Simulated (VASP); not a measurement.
# BN: convergence, phonons on a machine-learned force field

BN, F-43m (no. 216), 2 atoms in the cell. PBEsol, phonons by finite differences on a machine-learned force field; PAW potentials N, B (PBE set). VASP 6.6.1.

Wanted: phonon sorted within 3 cm⁻¹.

Atoms in the training cell: 64; Target temperature (K): 300.

The series start from Phonon supercell: 4 × 4 × 4; POTIM: 0.015; NFREE: 2. Each series keeps the choices made before it, and each single choice may use up half of a tolerance. Times cover all steps of a run.

## Phonon supercell

| Phonon supercell | Phonon sorted, largest deviation (cm⁻¹) | Time (s) |
|---|---|---|
| 3 × 3 × 3 | 52.4 | 1.7 |
| 4 × 4 × 4 | 9.6 | 2.4 |
| 6 × 6 × 6 (reference) | 0.0 | 61 |

Chosen: 6 × 6 × 6; the next looser run is off by more than half of the tolerance, so convergence isn't shown beyond this value.

## POTIM

| POTIM | Phonon sorted, largest deviation (cm⁻¹) | Time (s) |
|---|---|---|
| 0.015 | 0.0 | 61 |
| 0.005 | 0.1 | 64 |
| 0.03 | 0.4 | 67 |
| 0.06 | 2.0 | 60 |
| 0.1 | 5.7 | 69 |

Chosen: 0.015; no other choice that stays within half of the tolerance saves 30 % of the time.

## NFREE

| NFREE | Phonon sorted, largest deviation (cm⁻¹) |
|---|---|
| 1 | 0.1 |
| 2 | 0.1 |
| 4 (reference) | 0.0 |

Chosen: 1, the loosest value from which every tighter one stays within half of the tolerance.

## All choices together

| Input | Phonon sorted, largest deviation (cm⁻¹) |
|---|---|
| primitive cell doubled, single displacements (naive) | 131.1 |
| chosen settings | 0.1 |
| reference settings throughout | 0.0 |

The chosen settings stay within the tolerance of the reference run, but the reference itself isn't shown to be converged in: Phonon supercell.

## The input

INCAR.step1:
```
ML_LMLFF = True
ML_MODE = run
LWAVE = False
LCHARG = False
IBRION = 2
ISIF = 3
NSW = 300
EDIFFG = -1E-4
```

INCAR.step2:
```
ML_LMLFF = True
ML_MODE = run
LWAVE = False
LCHARG = False
IBRION = 6
NFREE = 1
POTIM = 0.015
NSW = 1
ISIF = 2
LPHON_DISPERSION = True
PHON_NWRITE = -3
```

KPOINTS:
```
k-points
0
Gamma
  1 1 1
```

QPOINTS:
```
path GXWKGLUWLK,UX
10
line-mode
reciprocal
 0.0000000000  0.0000000000  0.0000000000  G
 0.5000000000  0.0000000000  0.5000000000  X

 0.5000000000  0.0000000000  0.5000000000  X
 0.5000000000  0.2500000000  0.7500000000  W

 0.5000000000  0.2500000000  0.7500000000  W
 0.3750000000  0.3750000000  0.7500000000  K

 0.3750000000  0.3750000000  0.7500000000  K
 0.0000000000  0.0000000000  0.0000000000  G

 0.0000000000  0.0000000000  0.0000000000  G
 0.5000000000  0.5000000000  0.5000000000  L

 0.5000000000  0.5000000000  0.5000000000  L
 0.6250000000  0.2500000000  0.6250000000  U

 0.6250000000  0.2500000000  0.6250000000  U
 0.5000000000  0.2500000000  0.7500000000  W

 0.5000000000  0.2500000000  0.7500000000  W
 0.5000000000  0.5000000000  0.5000000000  L

 0.5000000000  0.5000000000  0.5000000000  L
 0.3750000000  0.3750000000  0.7500000000  K

 0.6250000000  0.2500000000  0.6250000000  U
 0.5000000000  0.0000000000  0.5000000000  X
```

POSCAR.step1:
```
BN
1.0
    0.0000000000      1.8130010000      1.8130010000
    1.8130010000      0.0000000000      1.8130010000
    1.8130010000      1.8130010000      0.0000000000
N B
1 1
Direct
    0.2500000000      0.2500000000      0.2500000000
    0.0000000000      0.0000000000      0.0000000000
```

POSCAR.step2:
```
BN
1.0
    0.0000000000     10.8780060000     10.8780060000
   10.8780060000      0.0000000000     10.8780060000
   10.8780060000     10.8780060000      0.0000000000
N B
216 216
Direct
    0.0416666667      0.0416666667      0.0416666667
    0.0416666667      0.0416666667      0.2083333333
    0.0416666667      0.0416666667      0.3750000000
    0.0416666667      0.0416666667      0.5416666667
    0.0416666667      0.0416666667      0.7083333333
    0.0416666667      0.0416666667      0.8750000000
    0.0416666667      0.2083333333      0.0416666667
    0.0416666667      0.2083333333      0.2083333333
    0.0416666667      0.2083333333      0.3750000000
    0.0416666667      0.2083333333      0.5416666667
    0.0416666667      0.2083333333      0.7083333333
    0.0416666667      0.2083333333      0.8750000000
    0.0416666667      0.3750000000      0.0416666667
    0.0416666667      0.3750000000      0.2083333333
    0.0416666667      0.3750000000      0.3750000000
    0.0416666667      0.3750000000      0.5416666667
    0.0416666667      0.3750000000      0.7083333333
    0.0416666667      0.3750000000      0.8750000000
    0.0416666667      0.5416666667      0.0416666667
    0.0416666667      0.5416666667      0.2083333333
    0.0416666667      0.5416666667      0.3750000000
    0.0416666667      0.5416666667      0.5416666667
    0.0416666667      0.5416666667      0.7083333333
    0.0416666667      0.5416666667      0.8750000000
    0.0416666667      0.7083333333      0.0416666667
    0.0416666667      0.7083333333      0.2083333333
    0.0416666667      0.7083333333      0.3750000000
    0.0416666667      0.7083333333      0.5416666667
    0.0416666667      0.7083333333      0.7083333333
    0.0416666667      0.7083333333      0.8750000000
    0.0416666667      0.8750000000      0.0416666667
    0.0416666667      0.8750000000      0.2083333333
    0.0416666667      0.8750000000      0.3750000000
    0.0416666667      0.8750000000      0.5416666667
    0.0416666667      0.8750000000      0.7083333333
    0.0416666667      0.8750000000      0.8750000000
    0.2083333333      0.0416666667      0.0416666667
    0.2083333333      0.0416666667      0.2083333333
    0.2083333333      0.0416666667      0.3750000000
    0.2083333333      0.0416666667      0.5416666667
    0.2083333333      0.0416666667      0.7083333333
    0.2083333333      0.0416666667      0.8750000000
    0.2083333333      0.2083333333      0.0416666667
    0.2083333333      0.2083333333      0.2083333333
    0.2083333333      0.2083333333      0.3750000000
    0.2083333333      0.2083333333      0.5416666667
    0.2083333333      0.2083333333      0.7083333333
    0.2083333333      0.2083333333      0.8750000000
    0.2083333333      0.3750000000      0.0416666667
    0.2083333333      0.3750000000      0.2083333333
    0.2083333333      0.3750000000      0.3750000000
    0.2083333333      0.3750000000      0.5416666667
    0.2083333333      0.3750000000      0.7083333333
    0.2083333333      0.3750000000      0.8750000000
    0.2083333333      0.5416666667      0.0416666667
    0.2083333333      0.5416666667      0.2083333333
    0.2083333333      0.5416666667      0.3750000000
    0.2083333333      0.5416666667      0.5416666667
    0.2083333333      0.5416666667      0.7083333333
    0.2083333333      0.5416666667      0.8750000000
    0.2083333333      0.7083333333      0.0416666667
    0.2083333333      0.7083333333      0.2083333333
    0.2083333333      0.7083333333      0.3750000000
    0.2083333333      0.7083333333      0.5416666667
    0.2083333333      0.7083333333      0.7083333333
    0.2083333333      0.7083333333      0.8750000000
    0.2083333333      0.8750000000      0.0416666667
    0.2083333333      0.8750000000      0.2083333333
    0.2083333333      0.8750000000      0.3750000000
[... 311 lines left out ...]
    0.6666666667      0.5000000000      0.3333333333
    0.6666666667      0.5000000000      0.5000000000
    0.6666666667      0.5000000000      0.6666666667
    0.6666666667      0.5000000000      0.8333333333
    0.6666666667      0.6666666667      0.0000000000
    0.6666666667      0.6666666667      0.1666666667
    0.6666666667      0.6666666667      0.3333333333
    0.6666666667      0.6666666667      0.5000000000
    0.6666666667      0.6666666667      0.6666666667
    0.6666666667      0.6666666667      0.8333333333
    0.6666666667      0.8333333333      0.0000000000
    0.6666666667      0.8333333333      0.1666666667
    0.6666666667      0.8333333333      0.3333333333
    0.6666666667      0.8333333333      0.5000000000
    0.6666666667      0.8333333333      0.6666666667
    0.6666666667      0.8333333333      0.8333333333
    0.8333333333      0.0000000000      0.0000000000
    0.8333333333      0.0000000000      0.1666666667
    0.8333333333      0.0000000000      0.3333333333
    0.8333333333      0.0000000000      0.5000000000
    0.8333333333      0.0000000000      0.6666666667
    0.8333333333      0.0000000000      0.8333333333
    0.8333333333      0.1666666667      0.0000000000
    0.8333333333      0.1666666667      0.1666666667
    0.8333333333      0.1666666667      0.3333333333
    0.8333333333      0.1666666667      0.5000000000
    0.8333333333      0.1666666667      0.6666666667
    0.8333333333      0.1666666667      0.8333333333
    0.8333333333      0.3333333333      0.0000000000
    0.8333333333      0.3333333333      0.1666666667
    0.8333333333      0.3333333333      0.3333333333
    0.8333333333      0.3333333333      0.5000000000
    0.8333333333      0.3333333333      0.6666666667
    0.8333333333      0.3333333333      0.8333333333
    0.8333333333      0.5000000000      0.0000000000
    0.8333333333      0.5000000000      0.1666666667
    0.8333333333      0.5000000000      0.3333333333
    0.8333333333      0.5000000000      0.5000000000
    0.8333333333      0.5000000000      0.6666666667
    0.8333333333      0.5000000000      0.8333333333
    0.8333333333      0.6666666667      0.0000000000
    0.8333333333      0.6666666667      0.1666666667
    0.8333333333      0.6666666667      0.3333333333
    0.8333333333      0.6666666667      0.5000000000
    0.8333333333      0.6666666667      0.6666666667
    0.8333333333      0.6666666667      0.8333333333
    0.8333333333      0.8333333333      0.0000000000
    0.8333333333      0.8333333333      0.1666666667
    0.8333333333      0.8333333333      0.3333333333
    0.8333333333      0.8333333333      0.5000000000
    0.8333333333      0.8333333333      0.6666666667
    0.8333333333      0.8333333333      0.8333333333
```

Commands (each step's output is kept before the next begins):
```
cat potpaw_PBE.64/N/POTCAR potpaw_PBE.64/B/POTCAR > POTCAR
cp ../ML_FF.fit ML_FF
cp INCAR.step1 INCAR
cp POSCAR.step1 POSCAR
mpirun -np 1 vasp_gam > vasp.out
cp INCAR.step2 INCAR
cp POSCAR.step2 POSCAR
mpirun -np 8 vasp_gam > vasp.out
```

Limits: The field has no long-range dipole term, so there is no LO-TO splitting; the phonons are those of the given lattice: the second step repeats it, not the cell that the first step relaxed.

The chosen input took VASP 6.6.1 71 s on 8 cores (Intel Xeon 6975P-C (Granite Rapids)), a shared host.

## An input that fails: no force field in the folder

What the run shows: ERROR: ML_FF is missing, exiting.
